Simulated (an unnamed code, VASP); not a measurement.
## BaO: VASP beside the unnamed code

Wanted: the spread between two codes on one cell, functional and k mesh. The cell is taken from a series of runs on this material, whose earlier steps may have relaxed, scaled, displaced or heated it; both programs get it as it stands.

Method: plane waves, with VASP 6.6.1 beside it; LDA, spin-orbit coupling, in the unnamed code.

### 1. Starting point

It takes space group Fm-3m (No. 225, cubic). The conventional cell has a = 5.581 Å, b = 5.581 Å, c = 5.581 Å, α = 90.00°, β = 90.00°, γ = 90.00°. Nearest to Ba lie 6 O at 2.79 Å. Nearest to O lie 6 Ba at 2.79 Å. Farther neighbours and most contacts between anions are not listed.

Structure file:

```xyz
2
Lattice="0.0000 2.7904 2.7904 2.7904 0.0000 2.7904 2.7904 2.7904 0.0000" Properties=species:S:1:pos:R:3 pbc="T T T"
Ba    0.0000    0.0000    0.0000
O     2.7904    2.7904    2.7904
```

### 2. VASP: relaxation of cell and atoms, LDA, spin-orbit coupling

The relaxed volume is the usual yardstick between codes: in a stiff, nearly cubic crystal its relative difference is about their pressure difference at one cell divided by the bulk modulus.

Lines of VASP's logs that name or quote its potential files are left out.

INCAR reads:

```
SYSTEM = BaO
ALGO     = Normal         ! electronic algorithm
EDIFF    = 1E-6           ! SCF threshold, eV
EDIFFG   = -0.005         ! ionic threshold
ENCUT    = 600            ! plane-wave cutoff, eV
GGA_COMPAT= .FALSE.      
IBRION   = 2              ! ionic algorithm
ISIF     = 3              ! what is computed and relaxed
ISMEAR   = 0              ! smearing method
LASPH    = .TRUE.         ! aspherical terms in the spheres
LCHARG   = .FALSE.        ! write CHGCAR
LORBIT   = 11             ! projections on sites
LORBMOM  = .TRUE.       
LREAL    = .FALSE.        ! projectors in reciprocal space
LSORBIT  = .TRUE.         ! spin-orbit coupling
LWAVE    = .FALSE.        ! write WAVECAR
MAGMOM   = 0 0 0 0 0 0    ! initial moments
NELM     = 150            ! most SCF steps
NSW      = 80             ! ionic steps
PREC     = Accurate       ! precision mode
SIGMA    = 0.02           ! smearing width, eV
```

POSCAR reads:

```
BaO
1.0
    0.0000000000      2.7903917095      2.7903917095
    2.7903917095      0.0000000000      2.7903917095
    2.7903917095      2.7903917095      0.0000000000
Ba O
1 1
Direct
    0.0000000000      0.0000000000      0.0000000000
    0.5000000000      0.5000000000      0.5000000000
```

KPOINTS reads:

```
k-points
0
G
  8 8 8
  0 0 0
```

PAW data sets: Ba_sv and O (LDA family, release 64).

On the command line:

```console
$ mpirun -np 1 vasp_ncl > vasp.out
```

Numbers of over 12 decimals in the logs are rounded to 6 here.

Log:

```text
[banner, memory and clock lines left out]
POSCAR found type information on POSCAR BaO
 POSCAR found :  2 types and       2 ions
 LDA part: xc-table for (Slater(with rela. corr.)+CA(PZ))
 , standard interpolation
 POSCAR, INCAR and KPOINTS ok, starting setup
 FFT: planning ... GRIDC
 FFT: planning ... GRID_SOFT
 FFT: planning ... GRID
 WAVECAR not read
 entering main loop
N       E                     dE             d eps       ncg     rms          rms(c)
DAV:   1     0.102770061289E+03    0.10277E+03   -0.84659E+03  1392   0.138E+03
DAV:   2    -0.963394080141E+01   -0.11240E+03   -0.10486E+03  2104   0.261E+02
DAV:   3    -0.156947102727E+02   -0.60608E+01   -0.60044E+01  1896   0.622E+01
DAV:   4    -0.158472638464E+02   -0.15255E+00   -0.15251E+00  1904   0.842E+00
DAV:   5    -0.158487177322E+02   -0.14539E-02   -0.14538E-02  1808   0.779E-01    0.927E+00
DAV:   6    -0.135686464850E+02    0.22801E+01   -0.12877E+01  1624   0.268E+01    0.647E+00
DAV:   7    -0.133412174056E+02    0.22743E+00   -0.13783E+00  1648   0.908E+00    0.211E+00
DAV:   8    -0.132869885563E+02    0.54229E-01   -0.14687E-01  1576   0.365E+00    0.602E-01
DAV:   9    -0.132873321065E+02   -0.34355E-03   -0.95073E-03  2096   0.633E-01    0.229E-01
DAV:  10    -0.132876223099E+02   -0.29020E-03   -0.16336E-03  1624   0.368E-01    0.917E-02
DAV:  11    -0.132874617777E+02    0.16053E-03   -0.30362E-04  1600   0.155E-01    0.227E-02
DAV:  12    -0.132874553106E+02    0.64671E-05   -0.48108E-05  1736   0.542E-02    0.716E-03
DAV:  13    -0.132874593920E+02   -0.40814E-05   -0.12927E-05  1680   0.270E-02    0.113E-02
DAV:  14    -0.132874557347E+02    0.36573E-05   -0.13789E-05  1728   0.285E-02    0.157E-03
DAV:  15    -0.132874557917E+02   -0.56996E-07   -0.10270E-06  1208   0.760E-03
   1 F= -.13287456E+02 E0= -.13287456E+02  d E =-.132875E+02  mag=    -0.0000     0.0000     0.0000
[...]
2 F= -.13311884E+02 E0= -.13311884E+02  d E =-.244279E-01  mag=     0.0000     0.0000     0.0000
[...]
3 F= -.13319967E+02 E0= -.13319967E+02  d E =-.325111E-01  mag=    -0.0000    -0.0000    -0.0000
[...]
4 F= -.13319955E+02 E0= -.13319955E+02  d E =-.324993E-01  mag=     0.0000    -0.0000     0.0000
       N       E                     dE             d eps       ncg     rms          rms(c)
DAV:   1    -0.133201518519E+02   -0.19694E-03   -0.42714E-03  1472   0.617E-01    0.100E-01
DAV:   2    -0.133200106276E+02    0.14122E-03   -0.73255E-04  1456   0.222E-01    0.323E-02
DAV:   3    -0.133199753018E+02    0.35326E-04   -0.95180E-05  1632   0.908E-02    0.174E-02
DAV:   4    -0.133199659884E+02    0.93134E-05   -0.54640E-05  1744   0.555E-02    0.569E-03
DAV:   5    -0.133199661566E+02   -0.16814E-06   -0.22088E-06  1544   0.953E-03
   5 F= -.13319966E+02 E0= -.13319966E+02  d E =-.111109E-04  mag=     0.0000    -0.0000     0.0000
[... lines that VASP prints between these steps are left out, but for these:]
 ZBRENT: interpolating
 ZBRENT: accuracy reached
 reached required accuracy - stopping structural energy minimisation
```

OUTCAR, selected parts (step 2):

```text
 ion  position               nearest neighbor table
   1  0.000  0.000  0.000-   2 2.79   2 2.79   2 2.79   2 2.79   2 2.79   2 2.79
   2  0.500  0.500  0.500-   1 2.79   1 2.79   1 2.79   1 2.79   1 2.79   1 2.79

The overall configuration has the point symmetry O_h .

----------------------------------------------------------------------------------------

  volume of cell :      43.4536

  direct lattice vectors                    reciprocal lattice vectors
     0.000000000  2.790391710  2.790391710    -0.179186312  0.179186312  0.179186312
     2.790391710  0.000000000  2.790391710     0.179186312 -0.179186312  0.179186312
     2.790391710  2.790391710  0.000000000     0.179186312  0.179186312 -0.179186312

 Following reciprocal coordinates:
            Coordinates               Weight
  0.000000  0.000000  0.000000      1.000000
  0.125000  0.000000  0.000000      8.000000
  0.250000  0.000000  0.000000      8.000000
  0.375000  0.000000  0.000000      8.000000
  0.500000  0.000000  0.000000      4.000000
  0.125000  0.125000  0.000000      6.000000
  0.250000  0.125000  0.000000     24.000000
  0.375000  0.125000  0.000000     24.000000
  0.500000  0.125000  0.000000     24.000000
 -0.375000  0.125000  0.000000     24.000000
 -0.250000  0.125000  0.000000     24.000000
 -0.125000  0.125000  0.000000     12.000000
  0.250000  0.250000  0.000000      6.000000
  0.375000  0.250000  0.000000     24.000000
  0.500000  0.250000  0.000000     24.000000
 -0.375000  0.250000  0.000000     24.000000
[...]
2     -23.6013      1.00000
      3     -13.2383      1.00000
      4     -13.2383      1.00000
      5     -10.7968      1.00000
      6     -10.7968      1.00000
      7      -9.1309      1.00000
      8      -9.1309      1.00000
      9      -8.5128      1.00000
     10      -8.5128      1.00000
     11       1.4086      1.00000
     12       1.4086      1.00000
     13       1.6536      1.00000
     14       1.6536      1.00000
     15       1.8407      1.00000
     16       1.8407      1.00000
     17       3.4751      0.00000
     18       3.4751      0.00000
     19       7.8416      0.00000
     20       7.8416      0.00000
     21      10.8317      0.00000
     22      10.8317      0.00000
     23      11.1243      0.00000
     24      11.1243      0.00000

 k-point    22 :       0.3750    0.2500    0.1250
  band No.  band energies     occupation
      1     -23.7631      1.00000
      2     -23.7631      1.00000
      3     -13.5230      1.00000
      4     -13.5230      1.00000
      5     -10.0355      1.00000
      6     -10.0355      1.00000
      7      -8.2251      1.00000
      8      -8.2251      1.00000
      9      -8.0215      1.00000
     10      -8.0215      1.00000
     11       0.1614      1.00000
     12       0.1614      1.00000
     13       0.6261      1.00000
     14       0.6261      1.00000
     15       1.3004      1.00000
     16       1.3004      1.00000
     17       5.2134      0.00000
     18       5.2134      0.00000
     19       7.4537      0.00000
     20       7.4537      0.00000
     21       8.4010      0.00000
     22       8.4010      0.00000
     23       8.8169      0.00000
     24       8.8169      0.00000

 k-point    23 :       0.5000    0.2500    0.1250
  band No.  band energies     occupation
      1     -23.6758      1.00000
      2     -23.6758      1.00000
      3     -13.6654      1.00000
      4     -13.6654      1.00000
      5     -10.1585      1.00000
      6     -10.1585      1.00000
      7      -8.4787      1.00000
      8      -8.4787      1.00000
      9      -8.0886      1.00000
     10      -8.0886      1.00000
     11       0.1647      1.00000
     12       0.1647      1.00000
     13       0.4449      1.00000
     14       0.4449      1.00000
     15       1.1389      1.00000
     16       1.1389      1.00000
     17       5.7532      0.00000
     18       5.7532      0.00000
     19       7.7302      0.00000
     20       7.7302      0.00000
     21       9.2033      0.00000
     22       9.2033      0.00000
     23       9.3845      0.00000
     24       9.3845      0.00000

 k-point    24 :      -0.3750    0.2500    0.1250
  band No.  band energies     occupation
      1     -23.6388      1.00000
      2     -23.6388      1.00000
      3     -13.7258      1.00000
      4     -13.7258      1.00000
      5     -10.2094      1.00000
      6     -10.2094      1.00000
      7      -8.5845      1.00000
      8      -8.5845      1.00000
      9      -8.1099      1.00000
     10      -8.1099      1.00000
     11       0.0474      1.00000
     12       0.0474      1.00000
     13       0.7006      1.00000
     14       0.7006      1.00000
     15       0.8389      1.00000
     16       0.8389      1.00000
     17       6.5252      0.00000
     18       6.5252      0.00000
     19       7.1469      0.00000
     20       7.1469      0.00000
     21       9.6909      0.00000
     22       9.6909      0.00000
     23       9.8152      0.00000
     24       9.8152      0.00000

 [... further k-points ...]

------------------------ aborting loop because EDIFF is reached ----------------------------------------

  FORCE on cell =-STRESS in cart. coord.  units (eV):
  Direction    XX          YY          ZZ          XY          YZ          ZX
  --------------------------------------------------------------------------------------
  augment    -0.90921    -0.90921    -0.90921    -0.00002    -0.00002    -0.00002
  -------------------------------------------------------------------------------------
  Total       -0.0032094     -0.0032094     -0.0032094      0.0000000     -0.0000000      0.0000000
  in kB       -0.1251283     -0.1251283     -0.1251283      0.0000000     -0.0000000      0.0000000
  external PRESSURE =      -0.1251283 kB  Pullay stress =       0.0000000 kB

 VOLUME and BASIS-vectors are now :
 -----------------------------------------------------------------------------
  energy-cutoff  :      600.00
  volume of cell :       41.09
      direct lattice vectors                 reciprocal lattice vectors
     0.000000000  2.738951536  2.738951536    -0.182551605  0.182551605  0.182551605
     2.738951536  0.000000000  2.738951536     0.182551605 -0.182551605  0.182551605
     2.738951536  2.738951536 -0.000000000     0.182551605  0.182551605 -0.182551605

 POSITION                                       TOTAL-FORCE (eV/Angst)
 -----------------------------------------------------------------------------------
      0.00000      0.00000      0.00000         0.000000      0.000000     -0.000000
      2.73895      2.73895      2.73895         0.000000      0.000000      0.000000
 -----------------------------------------------------------------------------------
    total drift:                               -0.000000     -0.000000     -0.000000

  FREE ENERGIE OF THE ION-ELECTRON SYSTEM (eV)
  ---------------------------------------------------
  free  energy   TOTEN  =       -13.3199661566 eV

  energy  without entropy=      -13.3199661566  energy(sigma->0) =      -13.31996616

 reached required accuracy - stopping structural energy minimisation

 orbital moment (x)

 # of ion     p       d       tot
 ----------------------------------------
  1         0.000  -0.000  -0.000
  2         0.000   0.000   0.000
 ----------------------------------------
            0.000  -0.000  -0.000

 orbital moment (y)

 # of ion     p       d       tot
 ----------------------------------------
  1         0.000   0.000   0.000
  2         0.000   0.000   0.000
 ----------------------------------------
            0.000   0.000   0.000

 orbital moment (z)

 Spin-Orbit-Coupling matrix elements

 Ion:    1  E_soc:     -0.4100479
 l=   1
     0.0000000    -0.0681484    -0.0681484
    -0.0681484     0.0000000    -0.0681484
    -0.0681484    -0.0681484     0.0000000
 l=   2
     0.0000000    -0.0000125     0.0000000    -0.0000125    -0.0001804
    -0.0000125     0.0000000    -0.0001353    -0.0000125    -0.0000451
     0.0000000    -0.0001353     0.0000000    -0.0001353     0.0000000
    -0.0000125    -0.0000125    -0.0001353     0.0000000    -0.0000451
    -0.0001804    -0.0000451     0.0000000    -0.0000451     0.0000000
 l=   3
     0.0000000     0.0000000     0.0000000     0.0000000     0.0000000     0.0000000     0.0000000
     0.0000000     0.0000000     0.0000000     0.0000000     0.0000000     0.0000000     0.0000000
     0.0000000     0.0000000     0.0000000     0.0000000     0.0000000     0.0000000     0.0000000
     0.0000000     0.0000000     0.0000000     0.0000000     0.0000000     0.0000000     0.0000000
     0.0000000     0.0000000     0.0000000     0.0000000     0.0000000     0.0000000     0.0000000
     0.0000000     0.0000000     0.0000000     0.0000000     0.0000000     0.0000000     0.0000000
     0.0000000     0.0000000     0.0000000     0.0000000     0.0000000     0.0000000     0.0000000

 Ion:    2  E_soc:     -0.0005924
 l=   1
     0.0000000    -0.0000987    -0.0000987
    -0.0000987     0.0000000    -0.0000987
    -0.0000987    -0.0000987     0.0000000
 l=   2
     0.0000000     0.0000000     0.0000000     0.0000000     0.0000000
     0.0000000     0.0000000     0.0000000     0.0000000     0.0000000
     0.0000000     0.0000000     0.0000000     0.0000000     0.0000000
     0.0000000     0.0000000     0.0000000     0.0000000     0.0000000
     0.0000000     0.0000000     0.0000000     0.0000000     0.0000000
 l=   3
     0.0000000     0.0000000     0.0000000     0.0000000     0.0000000     0.0000000     0.0000000
     0.0000000     0.0000000     0.0000000     0.0000000     0.0000000     0.0000000     0.0000000
     0.0000000     0.0000000     0.0000000     0.0000000     0.0000000     0.0000000     0.0000000
     0.0000000     0.0000000     0.0000000     0.0000000     0.0000000     0.0000000     0.0000000
     0.0000000     0.0000000     0.0000000     0.0000000     0.0000000     0.0000000     0.0000000
     0.0000000     0.0000000     0.0000000     0.0000000     0.0000000     0.0000000     0.0000000
     0.0000000     0.0000000     0.0000000     0.0000000     0.0000000     0.0000000     0.0000000

 total charge
# of ion       s       p       d       tot
------------------------------------------
    1        2.018   5.613   0.363   7.994
    2        1.546   3.372   0.000   4.917
--------------------------------------------------
tot          3.564   8.985   0.363  12.912

 magnetization (x)
# of ion       s       p       d       tot
------------------------------------------
    1        0.000   0.000   0.000   0.000
    2        0.000   0.000   0.000   0.000
--------------------------------------------------
tot          0.000   0.000   0.000   0.000

 magnetization (y)
# of ion       s       p       d       tot
------------------------------------------
    1       -0.000   0.000   0.000  -0.000
    2        0.000   0.000   0.000   0.000
--------------------------------------------------
tot         -0.000   0.000   0.000  -0.000

 magnetization (z)
# of ion       s       p       d       tot
------------------------------------------
    1        0.000   0.000   0.000   0.000
    2       -0.000   0.000   0.000  -0.000
--------------------------------------------------
tot          0.000   0.000   0.000   0.000
```

CONTCAR:

```
BaO
   1.00000000000000
     0.0000000000000000    2.7389515363492700    2.7389515363492700
     2.7389515363492700    0.0000000000000000    2.7389515363492700
     2.7389515363492700    2.7389515363492700   -0.0000000000000000
  Ba              O
     1     1
Direct
     0.0000000000000000    0.0000000000000000    0.0000000000000000
     0.5000000000000000    0.5000000000000000    0.5000000000000000
```

(Part 1 of 2 ends here.)

[Lines on the potential files, build, host, timing and source positions are cut from VASP's logs without a mark.]

[Logs are printed without paths, hosts, clocks, repeated set-up lines and the standing remarks that a program may print on its own settings, such as how far it seeks lower states.]

[Hosts, paths, dates, database ids (printed as entryN), source tags and the programs' standing remarks are cut or masked in the printed files.]

[VASP runs that did not converge can be left out without a line of their own.]
